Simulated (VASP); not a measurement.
## AgI: input slips in a band-gap run and what they do

Aim: see how common mistakes in a band-structure run show up, on AgI. The starting structure is a measured crystal structure from the Crystallography Open Database. Cell and atoms stay as given unless a step says otherwise.

Calculated with VASP 6.6.1; Kohn-Sham DFT with plane waves and PAW; LDA.

The database entry behind the starting cell differs from later determinations by our own check (about 0.3 % short), so it need not match the best structure at ambient conditions.

### Step 1. Starting point

It takes space group F-43m (No. 216, cubic). The conventional cell has a = 6.473 Å, b = 6.473 Å, c = 6.473 Å, α = 90.00°, β = 90.00°, γ = 90.00°. Nearest to I lie 4 Ag at 2.80 Å. Nearest to Ag lie 4 I at 2.80 Å. Farther neighbours and most contacts between anions are not listed.

As a file:

```xyz
2
Lattice="0.0000 3.2365 3.2365 3.2365 0.0000 3.2365 3.2365 3.2365 0.0000" Properties=species:S:1:pos:R:3 pbc="T T T"
I     4.8548    4.8548    4.8548
Ag    0.0000    0.0000    0.0000
```

### Step 2. Reference bands

INCAR reads:

```
SYSTEM = AgI
PREC = Accurate
ENCUT = 350
EDIFF = 1E-06
NELM = 100
ISMEAR = 0
SIGMA = 0.03
LREAL = .FALSE.
ALGO = Normal
GGA = CA
NBANDS = 21
LORBIT = 11
LWAVE = .FALSE.
LCHARG = .FALSE.
KPAR = 4
```

POSCAR reads:

```
AgI
1.0
    0.0000000000      3.2365000000      3.2365000000
    3.2365000000      0.0000000000      3.2365000000
    3.2365000000      3.2365000000      0.0000000000
I Ag
1 1
Direct
    0.7500000000      0.7500000000      0.7500000000
    0.0000000000      0.0000000000      0.0000000000
```

KPOINTS reads:

```
Automatic mesh
0
Gamma
6 6 6
0 0 0
```

KPOINTS_OPT reads:

```
Line mode
10
Line-mode
Reciprocal
  0.00000000   0.00000000   0.00000000 GAMMA
  0.50000000   0.00000000   0.50000000 X

  0.50000000   0.00000000   0.50000000 X
  0.50000000   0.25000000   0.75000000 W

  0.50000000   0.25000000   0.75000000 W
  0.37500000   0.37500000   0.75000000 K

  0.37500000   0.37500000   0.75000000 K
  0.00000000   0.00000000   0.00000000 GAMMA

  0.00000000   0.00000000   0.00000000 GAMMA
  0.50000000   0.50000000   0.50000000 L

  0.50000000   0.50000000   0.50000000 L
  0.62500000   0.25000000   0.62500000 U

  0.62500000   0.25000000   0.62500000 U
  0.50000000   0.25000000   0.75000000 W

  0.50000000   0.25000000   0.75000000 W
  0.50000000   0.50000000   0.50000000 L

  0.50000000   0.50000000   0.50000000 L
  0.37500000   0.37500000   0.75000000 K

  0.62500000   0.25000000   0.62500000 U
  0.50000000   0.00000000   0.50000000 X
```

The projector-augmented-wave data sets are I and Ag (LDA family, release 64).

On the command line:

```console
$ mpirun -np 4 vasp_std
```

Output:

```text
[banner, memory and clock lines left out]
running    4 mpi-ranks, on    1 nodes
 distrk:  each k-point on    1 cores,    4 groups
 distr:  one band on    1 cores,    1 groups

 POSCAR found type information on POSCAR I Ag
 POSCAR found :  2 types and       2 ions
 LDA part: xc-table for (Slater(with rela. corr.)+CA(PZ))
 , standard interpolation
 POSCAR, INCAR and KPOINTS ok, starting setup
 FFT: planning ... GRIDC
 FFT: planning ... GRID_SOFT
 FFT: planning ... GRID
 WAVECAR not read
 entering main loop
       N       E                     dE             d eps       ncg     rms          rms(c)
DAV:   1     0.703024968683E+02    0.70302E+02   -0.59595E+03   720   0.519E+02
DAV:   2    -0.354252461036E+01   -0.73845E+02   -0.69308E+02   767   0.139E+02
DAV:   3    -0.616361767339E+01   -0.26211E+01   -0.26059E+01   831   0.260E+01
DAV:   4    -0.620434256976E+01   -0.40725E-01   -0.40720E-01   895   0.316E+00
DAV:   5    -0.620457671457E+01   -0.23414E-03   -0.23414E-03   828   0.191E-01    0.548E+00
DAV:   6    -0.610408503398E+01    0.10049E+00   -0.21947E-01   752   0.559E+00    0.401E+00
DAV:   7    -0.609811284818E+01    0.59722E-02   -0.21585E-02   787   0.693E-01    0.180E+00
DAV:   8    -0.609596706111E+01    0.21458E-02   -0.12687E-03   786   0.201E-01    0.130E-01
DAV:   9    -0.609594932245E+01    0.17739E-04   -0.78073E-05   920   0.926E-02    0.437E-02
DAV:  10    -0.609595739863E+01   -0.80762E-05   -0.85508E-06   752   0.196E-02    0.944E-03
DAV:  11    -0.609595701613E+01    0.38251E-06   -0.42538E-07   591   0.593E-03
   1 F= -.60959570E+01 E0= -.60959570E+01  d E =-.176798E-26
 Start KPOINTS_OPT (optional k-point list driver)
k-point batch [1-16\100]
       N       E                     dE             ncg
DAV:   1     0.984248984739E+03   -0.43180E+04      704
DAV:   2    -0.233465947204E+03   -0.12177E+04      767
DAV:   3    -0.276694459115E+03   -0.43229E+02      830
DAV:   4    -0.277387699484E+03   -0.69324E+00      893
DAV:   5    -0.277390486329E+03   -0.27868E-02      864
DAV:   6    -0.277390557863E+03   -0.71534E-04      880
DAV:   7    -0.277390559917E+03   -0.20548E-05      731
DAV:   8    -0.277390560011E+03   -0.93908E-07      554
[...]
k-point batch [97-100\100]
       N       E                     dE             ncg
DAV:   1     0.578341615992E+04   -0.16580E+04      176
DAV:   2     0.547797132110E+04   -0.30544E+03      188
DAV:   3     0.546763776877E+04   -0.10334E+02      208
DAV:   4     0.546745690710E+04   -0.18086E+00      225
DAV:   5     0.546745638502E+04   -0.52208E-03      208
DAV:   6     0.546745637480E+04   -0.10220E-04      215
DAV:   7     0.546745637465E+04   -0.15208E-06      192
```

It took 30 s on 4 MPI ranks of AMD EPYC 7R43, shared host; peak memory 0.46 GiB; 1.9 min of CPU time.

The logs omit lines about the potential files and the build; timing stands in the text.

From OUTCAR (step 2):

```text
ion  position               nearest neighbor table
   1  0.750  0.750  0.750-   2 2.80   2 2.80   2 2.80   2 2.80
   2  0.000  0.000  0.000-   1 2.80   1 2.80   1 2.80   1 2.80

  LATTYP: Found a face centered cubic cell.
 ALAT       =     6.4730000000

 Subroutine GETGRP returns: Found 24 space group operations
 (whereof 24 operations were pure point group operations)

The static configuration has the point symmetry T_d .

 Found     16 irreducible k-points:

   k-points           NKPTS =     16   k-points in BZ     NKDIM =     16   number of bands    NBANDS=     21

   dimension x,y,z NGX =    28 NGY =   28 NGZ =   28
   dimension x,y,z NGXF=    56 NGYF=   56 NGZF=   56

   ENCUT  =  350.0 eV  25.72 Ry    5.07 a.u.   6.98  6.98  6.98*2*pi/ulx,y,z

   NELECT =      18.0000    total number of electrons

 k-points in reciprocal lattice and weights: Automatic mesh
   0.00000000  0.00000000  0.00000000       0.005
   0.16666667  0.00000000  0.00000000       0.037
   0.33333333  0.00000000  0.00000000       0.037
   0.50000000  0.00000000  0.00000000       0.019
   0.16666667  0.16666667  0.00000000       0.028
   0.33333333  0.16666667  0.00000000       0.111
   0.50000000  0.16666667  0.00000000       0.111
  -0.33333333  0.16666667  0.00000000       0.111
  -0.16666667  0.16666667  0.00000000       0.056
[...]
-0.33333333  0.33333333  0.16666667       0.111
  -0.33333333  0.50000000  0.16666667       0.056

 average (electrostatic) potential at core
       1 -93.3987       2 -75.0380

 E-fermi :   3.2428

 k-point     1 :       0.0000    0.0000    0.0000
  band No.  band energies     occupation
    ...
      5      -0.1402      2.00000
      6      -0.1402      2.00000
      7       3.0239      2.00000
      8       3.0239      2.00000
      9       3.0239      2.00000
     10       4.1086      0.00000
     11       8.6356      0.00000
     12       8.6356      0.00000
     13       8.6356      0.00000
     14      11.6720      0.00000
    ...

 k-point     2 :       0.1667    0.0000    0.0000
  band No.  band energies     occupation
    ...
      5      -0.1461      2.00000
      6      -0.1461      2.00000
      7       1.9308      2.00000
      8       2.8299      2.00000
      9       2.8299      2.00000
     10       5.0468      0.00000
     11       8.3524      0.00000
     12       8.9183      0.00000
     13       8.9183      0.00000
     14      12.2406      0.00000
    ...

 k-point     3 :       0.3333    0.0000    0.0000
  band No.  band energies     occupation
    ...
      5      -0.1337      2.00000
      6      -0.1337      2.00000
      7       0.6272      2.00000
      8       2.4602      2.00000
      9       2.4602      2.00000
     10       5.5706      0.00000
     11       9.1141      0.00000
     12       9.1626      0.00000
     13       9.1626      0.00000
     14      11.8950      0.00000
    ...

  Total       -0.9786522     -0.9786522     -0.9786522      0.0000000      0.0000000      0.0000000
  in kB      -23.1250201    -23.1250201    -23.1250201      0.0000000      0.0000000      0.0000000
  external PRESSURE =     -23.1250201 kB  Pullay stress =       0.0000000 kB

  energy-cutoff  :      350.00
  volume of cell :       67.80
      direct lattice vectors                 reciprocal lattice vectors
     0.000000000  3.236500000  3.236500000    -0.154487873  0.154487873  0.154487873
     3.236500000  0.000000000  3.236500000     0.154487873 -0.154487873  0.154487873
     3.236500000  3.236500000  0.000000000     0.154487873  0.154487873 -0.154487873

 POSITION                                       TOTAL-FORCE (eV/Angst)
 -----------------------------------------------------------------------------------
      4.85475      4.85475      4.85475         0.000000      0.000000      0.000000
      0.00000      0.00000      0.00000        -0.000000     -0.000000     -0.000000
 -----------------------------------------------------------------------------------
    total drift:                               -0.000001     -0.000001     -0.000000

  FREE ENERGIE OF THE ION-ELECTRON SYSTEM (eV)
  ---------------------------------------------------
  free  energy   TOTEN  =        -6.0959570161 eV

  energy  without entropy=       -6.0959570161  energy(sigma->0) =       -6.09595702

 total charge
# of ion       s       p       d       tot
------------------------------------------
    1        1.503   2.743   0.036   4.283
    2        0.320   0.236   9.276   9.832
--------------------------------------------------
tot          1.823   2.980   9.312  14.115

[... 3 further parts left out ...]
```

Spin-orbit coupling is off here; with elements this heavy it can split and shift levels by tenths of an eV. At this level the cell is under a tension of 2.3 GPa, so at these settings it is away from equilibrium.

The reference gap is 1.084 eV.

### Step 3. Bands with a cutoff far too low

A slip made on purpose: a cutoff far too low. Against step 2 the input has ENCUT = 110 (also changed: NELM).

INCAR: that of step 2 with these lines changed.

```diff
@@ -2,5 +2,5 @@
 PREC = Accurate
-ENCUT = 350
+ENCUT = 110
 EDIFF = 1E-06
-NELM = 100
+NELM = 60
 ISMEAR = 0
```

POSCAR is that of step 2.

KPOINTS is that of step 2.

KPOINTS_OPT is that of step 2.

On the command line:

```console
$ mpirun -np 4 vasp_std
```

Output:

```text
[... set-up lines as in an earlier step ...]
 entering main loop
       N       E                     dE             d eps       ncg     rms          rms(c)
DAV:   1     0.253679059297E+02    0.25368E+02   -0.30922E+03   809   0.203E+02
DAV:   2    -0.146494113034E+01   -0.26833E+02   -0.25746E+02   806   0.667E+01
DAV:   3    -0.198898427196E+01   -0.52404E+00   -0.52248E+00   797   0.853E+00
DAV:   4    -0.199102482239E+01   -0.20406E-02   -0.20405E-02   750   0.513E-01
[...]
DAV:  11     0.130755537463E+02    0.90367E-05   -0.53640E-05   732   0.318E-02    0.313E-02
DAV:  12     0.130755574506E+02    0.37042E-05   -0.10466E-05   775   0.158E-02    0.107E-02
DAV:  13     0.130755567803E+02   -0.67029E-06   -0.61946E-07   629   0.383E-03
   1 F= 0.13075557E+02 E0= 0.13075557E+02  d E =-.200643E-11
 Start KPOINTS_OPT (optional k-point list driver)
k-point batch [1-16\100]
       N       E                     dE             ncg
DAV:   1    -0.246886101505E+03   -0.33290E+04      863
DAV:   2    -0.693180586205E+03   -0.44629E+03      796
DAV:   3    -0.700111277628E+03   -0.69307E+01      805
DAV:   4    -0.700136820252E+03   -0.25543E-01      787
DAV:   5    -0.700136963155E+03   -0.14290E-03      803
DAV:   6    -0.700136964121E+03   -0.96556E-06      766
[...]
k-point batch [97-100\100]
       N       E                     dE             ncg
DAV:   1     0.322435479739E+04   -0.11283E+04      205
DAV:   2     0.309810317600E+04   -0.12625E+03      198
DAV:   3     0.309584931739E+04   -0.22539E+01      198
DAV:   4     0.309584033010E+04   -0.89873E-02      206
DAV:   5     0.309584027552E+04   -0.54581E-04      198
DAV:   6     0.309584027509E+04   -0.42620E-06      196
```

The job ended after 9.2 s (4 MPI ranks; peak memory 0.31 GiB).

OUTCAR, selected parts (step 3):

```text
  Total     -140.9305416   -140.9305416   -140.9305416      0.0000000      0.0000000      0.0000000
  in kB    -3330.1122566  -3330.1122566  -3330.1122566      0.0000000      0.0000000      0.0000000
  external PRESSURE =   -3330.1122566 kB  Pullay stress =       0.0000000 kB

 POSITION                                       TOTAL-FORCE (eV/Angst)
 -----------------------------------------------------------------------------------
      4.85475      4.85475      4.85475         0.000000      0.000000      0.000000
      0.00000      0.00000      0.00000        -0.000000     -0.000000     -0.000000
 -----------------------------------------------------------------------------------
    total drift:                               -0.000004     -0.000004     -0.000003

  FREE ENERGIE OF THE ION-ELECTRON SYSTEM (eV)
  ---------------------------------------------------
  free  energy   TOTEN  =        13.0755567803 eV

  energy  without entropy=       13.0755567803  energy(sigma->0) =       13.07555678

[... 1 part as in an earlier step ...]

[... 2 further parts left out ...]
[key lines of the parts left out:]
E-fermi :   3.0271
```

With a cutoff far too low the gap is 0.570 eV, -0.514 eV from the reference.

### Step 4. Bands with too few electronic steps

A slip made on purpose: too few electronic steps. Against step 2 the input has NELM = 4.

INCAR: that of step 3 with these lines changed.

```diff
@@ -2,5 +2,5 @@
 PREC = Accurate
-ENCUT = 110
+ENCUT = 350
 EDIFF = 1E-06
-NELM = 60
+NELM = 4
 ISMEAR = 0
```

POSCAR is that of step 3.

KPOINTS is that of step 3.

KPOINTS_OPT is that of step 3.

On the command line:

```console
$ mpirun -np 4 vasp_std
```

Output:

```text
[... set-up lines as in an earlier step ...]
 entering main loop
       N       E                     dE             d eps       ncg     rms          rms(c)
[... 4 cycles as in an earlier step ...]
 -----------------------------------------------------------------------------
|                                                                             |
|           W    W    AA    RRRRR   N    N  II  N    N   GGGG   !!!           |
|           W    W   A  A   R    R  NN   N  II  NN   N  G    G  !!!           |
|           W    W  A    A  R    R  N N  N  II  N N  N  G       !!!           |
|           W WW W  AAAAAA  RRRRR   N  N N  II  N  N N  G  GGG   !            |
|           WW  WW  A    A  R   R   N   NN  II  N   NN  G    G                |
|           W    W  A    A  R    R  N    N  II  N    N   GGGG   !!!           |
|                                                                             |
|     The electronic self-consistency was not achieved in the given           |
|     number of steps (NELM). The forces and other quantities evaluated       |
|     might not be reliable so examine the results carefully. If you find     |
|     spurious results, we suggest increasing NELM, if you were close to      |
|     convergence or switching to a different ALGO or adjusting the           |
|     density mixing parameters otherwise.                                    |
|                                                                             |
 -----------------------------------------------------------------------------

   1 F= -.62043426E+01 E0= -.62043426E+01  d E =-.336961E-16
 Start KPOINTS_OPT (optional k-point list driver)
k-point batch [1-16\100]
       N       E                     dE             ncg
DAV:   1     0.980275929884E+03   -0.43220E+04      704
DAV:   2    -0.236442638617E+03   -0.12167E+04      767
DAV:   3    -0.279541324915E+03   -0.43099E+02      825
DAV:   4    -0.280227648614E+03   -0.68632E+00      893
[...]
k-point batch [97-100\100]
       N       E                     dE             ncg
DAV:   1     0.578241565417E+04   -0.16590E+04      176
DAV:   2     0.547724589893E+04   -0.30517E+03      188
DAV:   3     0.546694356138E+04   -0.10302E+02      208
DAV:   4     0.546676468245E+04   -0.17888E+00      225
```

It took 13 s on 4 MPI ranks; peak memory 0.5 GiB.

Parts of OUTCAR (step 4):

```text
  Total       -8.0088335     -8.0088335     -8.0088335      0.0000000     -0.0000000      0.0000000
  in kB     -189.2443915   -189.2443915   -189.2443915      0.0000000     -0.0000000      0.0000000
  external PRESSURE =    -189.2443915 kB  Pullay stress =       0.0000000 kB

  FREE ENERGIE OF THE ION-ELECTRON SYSTEM (eV)
  ---------------------------------------------------
  free  energy   TOTEN  =        -6.2043425698 eV

  energy  without entropy=       -6.2043425698  energy(sigma->0) =       -6.20434257

[... 3 parts as in an earlier step ...]

[... 1 further part left out ...]
[key lines of the parts left out:]
E-fermi :   3.3842
```

The electronic loop didn't reach EDIFF within its 4 cycles (NELM).

(Part 1 of 2 ends here.)

[Lines on the potential files, build, host, timing and source positions are cut from VASP's logs without a mark.]

[Logs are printed without paths, hosts, clocks, repeated set-up lines and the standing remarks that a program may print on its own settings, such as how far it seeks lower states.]

[Hosts, paths, dates, database ids (printed as entryN), source tags and the programs' standing remarks are cut or masked in the printed files.]
